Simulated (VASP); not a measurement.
# BaSn5 (P6/mmm) in VASP: further runs, part 2 of 2

VASP 6.6.1. Earlier steps stand in the parts before.

### 3 Relaxation of cell and atoms, RPBE

This run uses another cell than the first one, of 32.20 Å³/atom, 1.051 times its volume.

The input, INCAR:

```
PREC = Accurate
ENCUT = 600
EDIFF = 1E-7
ISMEAR = 0
SIGMA = 0.03
LREAL = F
LASPH = T
NELM = 80
ALGO = Normal
ISIF = 3
LWAVE = F
LCHARG = F
GGA = RP
IBRION = 2
NSW = 90
EDIFFG = -0.005
KPAR = 2
```

The input, KPOINTS:

```
Automatic mesh
0
Gamma
  9 9 5
```

The input, POSCAR:

```
BaSn5                                   
1.0
    5.5004440203     -0.0000000000      0.0000000000
   -2.7502220102      4.7635242537      0.0000000000
   -0.0000000000      0.0000000000      7.3733542925
  Ba              Sn            
     1     5
Direct
     1.0000000000000000    0.0000000000000000    0.5000000000000000
     0.6666666699999979    0.3333333300000021    0.7959937168259957
     1.0000000000000000    1.0000000000000000    0.0000000000000000
     0.6666666699999979    0.3333333300000021    0.2040062831740043
     0.3333333300000021    0.6666666699999979    0.2040062831740043
     0.3333333300000021    0.6666666699999979    0.7959937168259957
```

Potentials or basis: VASP PAW PBE potentials, release 64 (Ba_sv, Sn_d).

Launch:

```sh
$ cat potpaw_PBE.64/Ba_sv/POTCAR potpaw_PBE.64/Sn_d/POTCAR > POTCAR
$ mpirun -np 2 vasp_std > vasp.out
```

OUTCAR:

```text
PREC = Accurate
   ENCUT = 600
   EDIFF = 1E-7
   ISMEAR = 0
   LREAL = F
   LASPH = T
   NELM = 80
   ISIF = 3
   GGA = RP
   IBRION = 2
   NSW = 90
   EDIFFG = -0.005

 ion  position               nearest neighbor table
   1  0.000  0.000  0.500-   3 3.69   3 3.69   4 3.85   5 3.85   6 3.85   2 3.85   2 3.85   4 3.85
                             5 3.85   6 3.85   2 3.85   4 3.85   5 3.85   6 3.85
   2  0.667  0.333  0.796-   4 3.01   6 3.18   6 3.18   6 3.18   3 3.51   3 3.51   3 3.51   1 3.85
                             1 3.85   1 3.85
   3  0.000  0.000  0.000-   2 3.51   4 3.51   5 3.51   6 3.51   2 3.51   4 3.51   5 3.51   6 3.51
                             2 3.51   4 3.51   5 3.51   6 3.51   1 3.69   1 3.69
   4  0.667  0.333  0.204-   2 3.01   5 3.18   5 3.18   5 3.18   3 3.51   3 3.51   3 3.51   1 3.85
                             1 3.85   1 3.85
   5  0.333  0.667  0.204-   6 3.01   4 3.18   4 3.18   4 3.18   3 3.51   3 3.51   3 3.51   1 3.85
                             1 3.85   1 3.85
   6  0.333  0.667  0.796-   5 3.01   2 3.18   2 3.18   2 3.18   3 3.51   3 3.51   3 3.51   1 3.85
                             1 3.85   1 3.85

  LATTYP: Found a hexagonal cell.
 ALAT       =     5.5004440203
 C/A-ratio  =     1.3405016514

  Lattice vectors:

 A1 = (   5.5004440203,   0.0000000000,   0.0000000000)
 A2 = (  -2.7502220102,   4.7635242537,   0.0000000000)
 A3 = (   0.0000000000,   0.0000000000,   7.3733542925)

Analysis of symmetry for initial positions (statically):
=====================================================================
 Subroutine PRICEL returns:
 Original cell was already a primitive cell.

 Routine SETGRP: Setting up the symmetry group for a
 hexagonal supercell.

 Subroutine GETGRP returns: Found 24 space group operations
 (whereof 24 operations were pure point group operations)
 out of a pool of 24 trial point group operations.

The static configuration has the point symmetry D_6h.

Analysis of symmetry for dynamics (positions and initial velocities):
=====================================================================
 Subroutine PRICEL returns:
 Original cell was already a primitive cell.
[... 149 lines left out ...]
 Gauss-broadening in eV      SIGMA  =   0.03
  energy-cutoff  :      600.00
  volume of cell :      193.19
 maximum number of plane-waves:      6483
 NGX is ok and might be reduce to    48
   NGX = 21   NGY = 21   NGZ = 29

--------------------------------------- Ionic step        1  -------------------------------------------

 number of electron      80.0000001 magnetization

 Free energy of the ion-electron system (eV)
  ---------------------------------------------------
  ext. energy  EPLUGINS =         0.00000000
  ---------------------------------------------------
  free energy    TOTEN  =       -20.83953575 eV

  energy without entropy =      -20.83730595  energy(sigma->0) =      -20.83842085

------------------------ aborting loop because EDIFF is reached ----------------------------------------

  FORCE on cell =-STRESS in cart. coord.  units (eV):
  Direction    XX          YY          ZZ          XY          YZ          ZX
  --------------------------------------------------------------------------------------
  -------------------------------------------------------------------------------------
  Total        0.0025842      0.0025842      0.0467648     -0.0000000      0.0000000     -0.0000000
  in kB        0.0214308      0.0214308      0.3878273     -0.0000000      0.0000000     -0.0000000
  external PRESSURE =       0.1435630 kB  Pullay stress =       0.0000000 kB
[... 267 lines left out ...]
--------------------------------------- Ionic step        8  -------------------------------------------

 number of electron      80.0000001 magnetization

 Free energy of the ion-electron system (eV)
  ---------------------------------------------------
  ext. energy  EPLUGINS =         0.00000000
  ---------------------------------------------------
  free energy    TOTEN  =       -20.83971075 eV

  energy without entropy =      -20.83779312  energy(sigma->0) =      -20.83875194

 E-fermi :   6.2233     XC(G=0):  -9.4464

 val. band max:        6.2167009124   @ k =   0.3333   0.0000   0.4000
 cond. band min:       6.2326273947   @ k =   0.3333   0.2222   0.4000
 fundamental gap:      0.0159264824
 Fermi energy:         6.2233324332

 k-point     1 :       0.0000    0.0000    0.0000
  band No.  band energies     occupation
      1     -22.2709      2.00000
      2     -15.3618      2.00000
      3     -15.3556      2.00000
      4     -15.3556      2.00000
      5     -15.3064      2.00000
      6     -15.3064      2.00000
[... 1213 lines left out ...]
     47       9.9372      0.00000
     48       9.9372      0.00000

 [... further k-points ...]

------------------------ aborting loop because EDIFF is reached ----------------------------------------

  FORCE on cell =-STRESS in cart. coord.  units (eV):
  Direction    XX          YY          ZZ          XY          YZ          ZX
  --------------------------------------------------------------------------------------
  -------------------------------------------------------------------------------------
  Total        0.0094786      0.0094786     -0.0054865     -0.0000000      0.0000000     -0.0000000
  in kB        0.0784290      0.0784290     -0.0453971     -0.0000000      0.0000000     -0.0000000
  external PRESSURE =       0.0371536 kB  Pullay stress =       0.0000000 kB
[... 21 lines left out ...]
  FREE ENERGIE OF THE ION-ELECTRON SYSTEM (eV)
  ---------------------------------------------------
  free  energy   TOTEN  =       -20.8397107464 eV

  energy  without entropy=      -20.8377931237  energy(sigma->0) =      -20.83875194

 reached required accuracy - stopping structural energy minimisation
```

CONTCAR:

```text
BaSn5
   1.00000000000000
     5.4988471747812131    0.0000000000000168   -0.0000000000000000
    -2.7494235874405768    4.7621413449147800    0.0000000000000001
    -0.0000000000000000    0.0000000000000000    7.3944138180864636
  Ba              Sn
     1     5
Direct
     0.0000000000000000    0.0000000000000000    0.5000000000000000
     0.6666666699999979    0.3333333300000021    0.7967989550169758
     0.0000000000000000    0.0000000000000000    0.0000000000000000
     0.6666666699999979    0.3333333300000021    0.2032010449830242
     0.3333333300000021    0.6666666699999979    0.2032010449830242
     0.3333333300000021    0.6666666699999979    0.7967989550169758

  0.00000000E+00  0.00000000E+00  0.00000000E+00
  0.00000000E+00  0.00000000E+00  0.00000000E+00
  0.00000000E+00  0.00000000E+00  0.00000000E+00
  0.00000000E+00  0.00000000E+00  0.00000000E+00
  0.00000000E+00  0.00000000E+00  0.00000000E+00
  0.00000000E+00  0.00000000E+00  0.00000000E+00
```

It took 11 min on 2 MPI ranks of Intel Xeon 6975P-C (Granite Rapids), shared host; peak memory 0.6 GiB.

What came out:

| Property | Result |
| --- | --- |
| Free energy | -20.8397 eV |
| Relaxed volume | 32.27 Å³/atom |
| Relaxed cell | a = 5.499 Å, b = 5.499 Å, c = 7.394 Å, α = 90.00°, β = 90.00°, γ = 120.00° |
| Space group after relaxing (to 0.05 Å) | P6/mmm (No. 191) |
| Energy gained by relaxing | 0.0 meV/atom |
| Ionic steps | 8 |
| Pressure after relaxing | 0.0 GPa |
| Band gap on the k mesh | none (metal or under the smearing width) |

Step by step:
| step | energy change (eV) | largest force (eV/Å) | pressure (GPa) | volume (Å³) |
| --- | --- | --- | --- | --- |
| 1 | 0.0000 | 0.0108 | 0.01 | 193.19 |
| 2 | 0.0000 | 0.0109 | 0.00 | 193.27 |
| 3 | -0.0001 | 0.0118 | -0.02 | 193.52 |
| 4 | -0.0001 | 0.0133 | -0.07 | 194.00 |
| 5 | -0.0001 | 0.0128 | -0.04 | 193.69 |
| 6 | -0.0001 | 0.0104 | -0.03 | 193.68 |
| 7 | -0.0002 | 0.0070 | -0.02 | 193.67 |
| 8 | -0.0002 | 0.0002 | 0.00 | 193.63 |

Final structure:
```
CELL_PARAMETERS angstrom
5.49885 0.00000 0.00000
-2.74942 4.76214 0.00000
0.00000 0.00000 7.39441
ATOMIC_POSITIONS crystal
Ba 0.00000 0.00000 0.50000
Sn 0.66667 0.33333 0.79680
Sn 0.00000 0.00000 0.00000
Sn 0.66667 0.33333 0.20320
Sn 0.33333 0.66667 0.20320
Sn 0.33333 0.66667 0.79680
```

Levels at points of the mesh, in eV from the Fermi level:
| k point | band 38 | band 39 | band 40 | band 41 | band 42 | band 43 |
| --- | --- | --- | --- | --- | --- | --- |
| (0.00, 0.00, 0.00) | -1.64 | -1.64 | -0.77 | -0.77 | 0.15 | 0.46 |

Caveat: the PAW data sets were made with another functional, which shifts forces and pressure a little.
